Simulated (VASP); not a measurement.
# LaC2 (I4/mmm) in VASP: further runs

Runs on LaC2. Level: PBEsol+D3(BJ). Tasks: relaxation of shape and atoms at fixed volume.

Program: VASP 6.6.1. These are calculated values, not measurements. Logs are shortened: lines on timing, memory, paths and dates and some standing lists are left out, and cuts for length are marked.

### 1 The undisturbed crystal

The structure is tetragonal, space group I4/mmm (No. 139). The conventional cell has a = 3.934 Å, b = 3.934 Å, c = 6.572 Å, α = 90.00°, β = 90.00°, γ = 90.00°. La (site symmetry 4/mmm) has 10 C at 2.65 to 2.85 Å as nearest neighbours. C (site symmetry 4mm) is surrounded by 1 C at 1.27 Å.

### 2 Relaxation of shape and atoms at fixed volume, PBEsol+D3(BJ) (a relaxed cell with its volume scaled by 1.03)

INCAR reads:

```
ALGO     = Normal         # electronic algorithm
EDIFF    = 1E-7           # SCF threshold, eV
EDIFFG   = -0.002         # ionic threshold
ENCUT    = 520            # plane-wave cutoff, eV
GGA      = PS             # functional
IBRION   = 2              # ionic algorithm
ISIF     = 4              # what is computed and relaxed
ISMEAR   = 0              # smearing method
IVDW     = 12             # dispersion correction
LASPH    = True           # aspherical terms in the spheres
LCHARG   = False          # write CHGCAR
LREAL    = False          # projectors in reciprocal space
LWAVE    = False          # write WAVECAR
NELM     = 100            # most SCF steps
NSW      = 80             # ionic steps
PREC     = Accurate       # precision mode
SIGMA    = 0.1            # smearing width, eV
```

KPOINTS reads:

```
k-points
0
Gamma
  16 16 16
```

POSCAR reads:

```
LaC2                                    
1.0
   -1.9442251658      1.9442251658      3.2793666585
    1.9442251658     -1.9442251658      3.2793666585
    1.9442251658      1.9442251658     -3.2793666585
  La              C             
     1     2
Direct
     0.0000000000000000    0.0000000000000000    0.0000000000000000
     0.4002827795081387    0.4002827795081387    0.0000000000000000
     0.5997172204918613    0.5997172204918613    0.0000000000000000
```

Potentials or basis: VASP PAW PBE potentials, release 64 (La, C).

Started as:

```sh
$ cat potpaw_PBE.64/La/POTCAR potpaw_PBE.64/C/POTCAR > POTCAR
$ mpirun -np 1 vasp_std > vasp.out
```

OUTCAR:

```text
EDIFF = 1E-7
   EDIFFG = -0.002
   ENCUT = 520
   GGA = PS
   IBRION = 2
   ISIF = 4
   ISMEAR = 0
   IVDW = 12
   LASPH = True
   LREAL = False
   NELM = 100
   NSW = 80
   PREC = Accurate
 IVDW          = 12

 ion  position               nearest neighbor table
   1  0.000  0.000  0.000-   2 2.63   3 2.63   3 2.83   2 2.83   3 2.83   3 2.83   3 2.83   2 2.83
                             2 2.83   2 2.83
   2  0.400  0.400  0.000-   3 1.31   1 2.63   1 2.83   1 2.83   1 2.83   1 2.83
   3  0.600  0.600  0.000-   2 1.31   1 2.63   1 2.83   1 2.83   1 2.83   1 2.83

  LATTYP: Found a body centered tetragonal cell.
 ALAT       =     3.8884503316
 C/A-ratio  =     1.6867216391

  Lattice vectors:

 A1 = (  -1.9442251658,   1.9442251658,   3.2793666585)
 A2 = (   1.9442251658,  -1.9442251658,   3.2793666585)
 A3 = (   1.9442251658,   1.9442251658,  -3.2793666585)

Analysis of symmetry for initial positions (statically):
=====================================================================
 Subroutine PRICEL returns:
 Original cell was already a primitive cell.

 Routine SETGRP: Setting up the symmetry group for a
 body centered tetragonal supercell.

 Subroutine GETGRP returns: Found 16 space group operations
 (whereof 16 operations were pure point group operations)
 out of a pool of 16 trial point group operations.

The static configuration has the point symmetry D_4h.

Analysis of symmetry for dynamics (positions and initial velocities):
=====================================================================
 Subroutine PRICEL returns:
 Original cell was already a primitive cell.

 Routine SETGRP: Setting up the symmetry group for a
 body centered tetragonal supercell.

 Subroutine GETGRP returns: Found 16 space group operations
 (whereof 16 operations were pure point group operations)
 out of a pool of 16 trial point group operations.

The dynamic configuration has the point symmetry D_4h.

 Subroutine INISYM returns: Found 16 space group operations
 (whereof 16 operations are pure point group operations),
 and found     1 'primitive' translations

----------------------------------------------------------------------------------------

                                     Primitive cell

  volume of cell :      49.5842

  direct lattice vectors                    reciprocal lattice vectors
    -1.944225166  1.944225166  3.279366658     0.000000000  0.257171859  0.152468465
     1.944225166 -1.944225166  3.279366658     0.257171859  0.000000000  0.152468465
     1.944225166  1.944225166 -3.279366658     0.257171859  0.257171859  0.000000000

  length of vectors
     4.279517341  4.279517341  4.279517341     0.298971567  0.298971567  0.363695931
[... 82 lines left out ...]
   NELM   =    100;   NELMIN=  2; NELMDL= -5     # of ELM steps
   EDIFF  = 0.1E-06   stopping-criterion for ELM
   LREAL  =      F    real-space projection
   EDIFFG = -.2E-02   stopping-criterion for IOM
   NSW    =     80    number of steps for IOM
   IBRION =      2    ionic relax: 0-MD 1-quasi-New 2-CG
   NFREE  =      1    steps in history (QN), initial steepest desc. (CG)
   ISIF   =      4    stress and relaxation
   ISYM   =      2    0-nonsym 1-usesym 2-fastsym
   POTIM  = 0.5000    time-step for ionic-motion
   TEBEG  =    0.0;   TEEND  =   0.0 temperature during run
   PSTRESS=    0.0 pullay stress
   NELECT =      19.0000    total number of electrons
   NUPDOWN=      -1.0000    fix difference up-down
   EMIN   =  10.00;   EMAX   =-10.00  energy-range for DOS
   EFERMI =   0.00;   METHOD = LEGACY
   ISMEAR =     0;   SIGMA  =   0.10  broadening in eV -4-tet -1-fermi 0-gaus
   EFERMI_NEDOS =   21; number of points for ismear=-14 and -15
   IALGO  =     38    algorithm
   IMIX   =      4    mixing-type and parameters
     AMIX     =   0.40;   BMIX     =  1.00
     AMIX_MAG =   1.60;   BMIX_MAG =  1.00
  volume/ion in A,a.u.               =      16.53       111.54
  Fermi-wavevector in a.u.,A,eV,Ry     =   1.189082  2.247038 19.237483  1.413915
  Thomas-Fermi vector in A             =   2.325197
   LORBIT       =      0    0 simple, 1 ext, 2 COOP (PROOUT), +10 PAW based schemes
   GGA     = PS    functional components
   LHFCALC =     F    Hartree Fock is set to
   AEXX    =    0.0000 exact exchange contribution
   IVDW    =    12    specifies the selected vdW correction
   LEPSILON=     F    determine dielectric tensor
   LRPA    =     F    only Hartree local field effects (RPA)
 conjugate gradient relaxation of ions
 non-spin polarized calculation
 Gauss-broadening in eV      SIGMA  =   0.10
  energy-cutoff  :      520.00
  volume of cell :       49.58
 maximum number of plane-waves:      1364
   NGX = 15   NGY = 15   NGZ = 15

--------------------------------------- Ionic step        1  -------------------------------------------

 number of electron      19.0000000 magnetization

 Free energy of the ion-electron system (eV)
  ---------------------------------------------------
  ext. energy  EPLUGINS =         0.00000000
  ---------------------------------------------------
  free energy    TOTEN  =       -25.02384272 eV

  energy without entropy =      -25.01933967  energy(sigma->0) =      -25.02159119

------------------------ aborting loop because EDIFF is reached ----------------------------------------

 Edisp (eV)   -0.74289

 E8    (eV) :    -0.5229
[... 319 lines left out ...]
--------------------------------------- Ionic step        9  -------------------------------------------

 number of electron      19.0000000 magnetization

 Free energy of the ion-electron system (eV)
  ---------------------------------------------------
  ext. energy  EPLUGINS =         0.00000000
  ---------------------------------------------------
  free energy    TOTEN  =       -25.02815061 eV

  energy without entropy =      -25.02355624  energy(sigma->0) =      -25.02585343

 E-fermi :   7.3952     XC(G=0): -10.5191

 val. band max:        7.3849892983   @ k =  -0.0625   0.0625   0.0625
 cond. band min:       7.3955535094   @ k =   0.1875   0.1875  -0.0000
 fundamental gap:      0.0105642111
 Fermi energy:         7.3951942198

 k-point     1 :       0.0000    0.0000    0.0000
  band No.  band energies     occupation
      1     -24.9047      2.00000
      2      -8.4316      2.00000
      3      -8.4316      2.00000
      4      -8.3012      2.00000
      5      -7.3044      2.00000
      6       2.5244      2.00000
      7       2.5825      2.00000
      8       4.2709      2.00000
      9       4.2709      2.00000
     10       7.2803      1.89588
     11       7.2803      1.89588
     12       7.9398      0.00000
     13       9.5149      0.00000
[... 354 lines left out ...]
  band No.  band energies     occupation
      1     -24.8994      2.00000
      2      -8.6134      2.00000
      3      -8.4523      2.00000
      4      -8.3101      2.00000
      5      -7.0960      2.00000
      6       2.4868      2.00000
      7       2.5960      2.00000
      8       4.0328      2.00000
      9       4.2497      2.00000
     10       7.1303      1.99982
     11       7.4537      0.40824
     12       8.0989      0.00000
     13       9.5986      0.00000

 [... further k-points ...]

------------------------ aborting loop because EDIFF is reached ----------------------------------------

 Edisp (eV)   -0.74288

 E8    (eV) :    -0.5229
[... 26 lines left out ...]
  FREE ENERGIE OF THE ION-ELECTRON SYSTEM (eV)
  ---------------------------------------------------
  free  energy   TOTEN  =       -25.7710316807 eV

  energy  without entropy=      -25.7664373132  energy(sigma->0) =      -25.76873450

 reached required accuracy - stopping structural energy minimisation
```

OSZICAR:

```text
N       E                     dE             d eps       ncg     rms          rms(c)
DAV:   1     0.169030374583E+03    0.16903E+03   -0.71818E+03  9122   0.196E+03
DAV:   2     0.375747524533E+01   -0.16527E+03   -0.16275E+03 13682   0.290E+02
DAV:   3    -0.248604447624E+02   -0.28618E+02   -0.27610E+02 15222   0.133E+02
[... 70 lines left out ...]
DAV:   1    -0.250281540199E+02   -0.17749E-04   -0.61527E-04  9144   0.349E-01    0.121E-02
DAV:   2    -0.250281521373E+02    0.18826E-05   -0.31579E-05 14659   0.819E-02    0.751E-03
DAV:   3    -0.250281509959E+02    0.11414E-05   -0.13873E-05 13661   0.349E-02    0.332E-03
DAV:   4    -0.250281506453E+02    0.35065E-06   -0.26961E-06 14836   0.161E-02    0.185E-03
DAV:   5    -0.250281506113E+02    0.33934E-07   -0.17253E-07  9148   0.518E-03
   9 F= -.25771032E+02 E0= -.25768734E+02  d E =-.617137E-06
```

CONTCAR:

```text
LaC2
   1.00000000000000
    -1.9476879980314628    1.9476879980314628    3.2677161255182914
     1.9476879980314628   -1.9476879980314628    3.2677161255182914
     1.9476879980314628    1.9476879980314628   -3.2677161255182914
  La              C
     1     2
Direct
     0.0000000000000000    0.0000000000000000    0.0000000000000000
     0.4008086174194777    0.4008086174194777    0.0000000000000000
     0.5991913825805223    0.5991913825805223    0.0000000000000000

  0.00000000E+00  0.00000000E+00  0.00000000E+00
  0.00000000E+00  0.00000000E+00  0.00000000E+00
  0.00000000E+00  0.00000000E+00  0.00000000E+00
```

Run time: 9.6 min. Hardware: 1 thread of Intel Xeon Platinum 8488C (Sapphire Rapids), shared host; peak memory 0.44 GiB.

Results:

| Property | Result |
| --- | --- |
| Free energy | -25.7710 eV |
| Energy gained by relaxing | 1.4 meV/atom |
| Ionic steps | 9 |
| Pressure after relaxing | -2.9 GPa |
| Band gap on the k mesh | none (metal or under the smearing width) |
| Dispersion energy per atom | -0.248 eV |

Step by step:
| step | energy change (eV) | largest force (eV/Å) | pressure (GPa) | volume (Å³) |
| --- | --- | --- | --- | --- |
| 1 | 0.0000 | 0.6276 | -3.84 | 49.58 |
| 2 | 0.1387 | 4.6589 | 2.98 | 49.58 |
| 3 | -0.0041 | 0.0128 | -2.97 | 49.58 |
| 4 | -0.0041 | 0.0308 | -2.94 | 49.58 |
| 5 | -0.0041 | 0.0453 | -2.93 | 49.58 |
| 6 | -0.0043 | 0.0060 | -2.89 | 49.58 |
| 7 | -0.0043 | 0.0087 | -2.89 | 49.58 |
| 8 | -0.0043 | 0.0396 | -2.95 | 49.58 |
| 9 | -0.0043 | 0.0000 | -2.90 | 49.58 |

Final structure:
```yaml
crystal:
  lattice:
    - [-1.94769, 1.94769, 3.26772]
    - [1.94769, -1.94769, 3.26772]
    - [1.94769, 1.94769, -3.26772]
  atoms:
    - { symbol: La, position: [0.00000, 0.00000, 0.00000] }
    - { symbol: C, position: [0.40081, 0.40081, 0.00000] }
    - { symbol: C, position: [0.59919, 0.59919, 0.00000] }
```

Caveat: the PAW data sets were made with another functional, which shifts forces and pressure a little; pairwise dispersion overbinds metals, which lowers pressure and volume.

### 3 Relaxation of shape and atoms at fixed volume, PBEsol+D3(BJ) (a relaxed cell with its volume scaled by 0.94)

INCAR is that of step 2.

KPOINTS is that of step 2.

POSCAR reads:

```
LaC2                                    
1.0
   -1.8858628409      1.8858628409      3.1809256622
    1.8858628409     -1.8858628409      3.1809256622
    1.8858628409      1.8858628409     -3.1809256622
  La              C             
     1     2
Direct
     0.0000000000000000    0.0000000000000000    0.0000000000000000
     0.4002827795081387    0.4002827795081387    0.0000000000000000
     0.5997172204918613    0.5997172204918613    0.0000000000000000
```

Potentials or basis: VASP PAW PBE potentials, release 64 (La, C).

Started as:

```sh
$ cat potpaw_PBE.64/La/POTCAR potpaw_PBE.64/C/POTCAR > POTCAR
$ mpirun -np 1 vasp_std > vasp.out
```

Wall time 9.9 min (1 thread of Intel Xeon Platinum 8488C (Sapphire Rapids), shared host); peak memory 0.41 GiB.

It converged, with:

- Free energy: -25.7191 eV
- Energy gained by relaxing: 6.4 meV/atom
- Ionic steps: 9
- Pressure after relaxing: 7.5 GPa
- Band gap on the k mesh: none (metal or under the smearing width)
- Dispersion energy per atom: -0.273 eV

Step by step:
```tsv
step	energy change (eV)	largest force (eV/Å)	pressure (GPa)	volume (Å³)
1	0.0000	1.4483	9.72	45.25
2	0.5267	5.7350	-1.08	45.25
3	-0.0177	0.3117	7.32	45.25
4	-0.0181	0.1373	7.56	45.25
5	-0.0181	0.0991	7.61	45.25
6	-0.0190	0.0062	7.45	45.25
7	-0.0191	0.0198	7.49	45.25
8	-0.0191	0.0881	7.64	45.25
9	-0.0191	0.0002	7.52	45.25
```

Final structure:
```
CELL_PARAMETERS angstrom
-1.87957 1.87957 3.20227
1.87957 -1.87957 3.20227
1.87957 1.87957 -3.20227
ATOMIC_POSITIONS crystal
La 0.00000 0.00000 0.00000
C 0.39913 0.39913 0.00000
C 0.60087 0.60087 0.00000
```

Levels at points of the mesh, in eV from the Fermi level:
| k point | band 7 | band 8 | band 9 | band 10 | band 11 | band 12 | band 13 |
| --- | --- | --- | --- | --- | --- | --- | --- |
| (0.00, 0.00, 0.00) | -4.78 | -2.97 | -2.97 | -0.14 | -0.14 | 0.58 | 2.52 |
| (0.50, 0.00, 0.00) | -5.02 | -4.69 | -1.91 | 1.27 | 1.84 | 2.77 | 3.34 |
| (0.50, 0.50, 0.00) | -3.38 | -3.05 | -2.63 | -2.59 | 2.85 | 2.85 | 3.03 |
| (0.50, 0.50, 0.50) | -3.10 | -3.10 | -2.44 | -0.78 | 3.09 | 3.16 | 3.17 |

Caveat: the PAW data sets were made with another functional, which shifts forces and pressure a little; pairwise dispersion overbinds metals, which lowers pressure and volume. The run has no spin-orbit coupling, so splittings on La are missing.
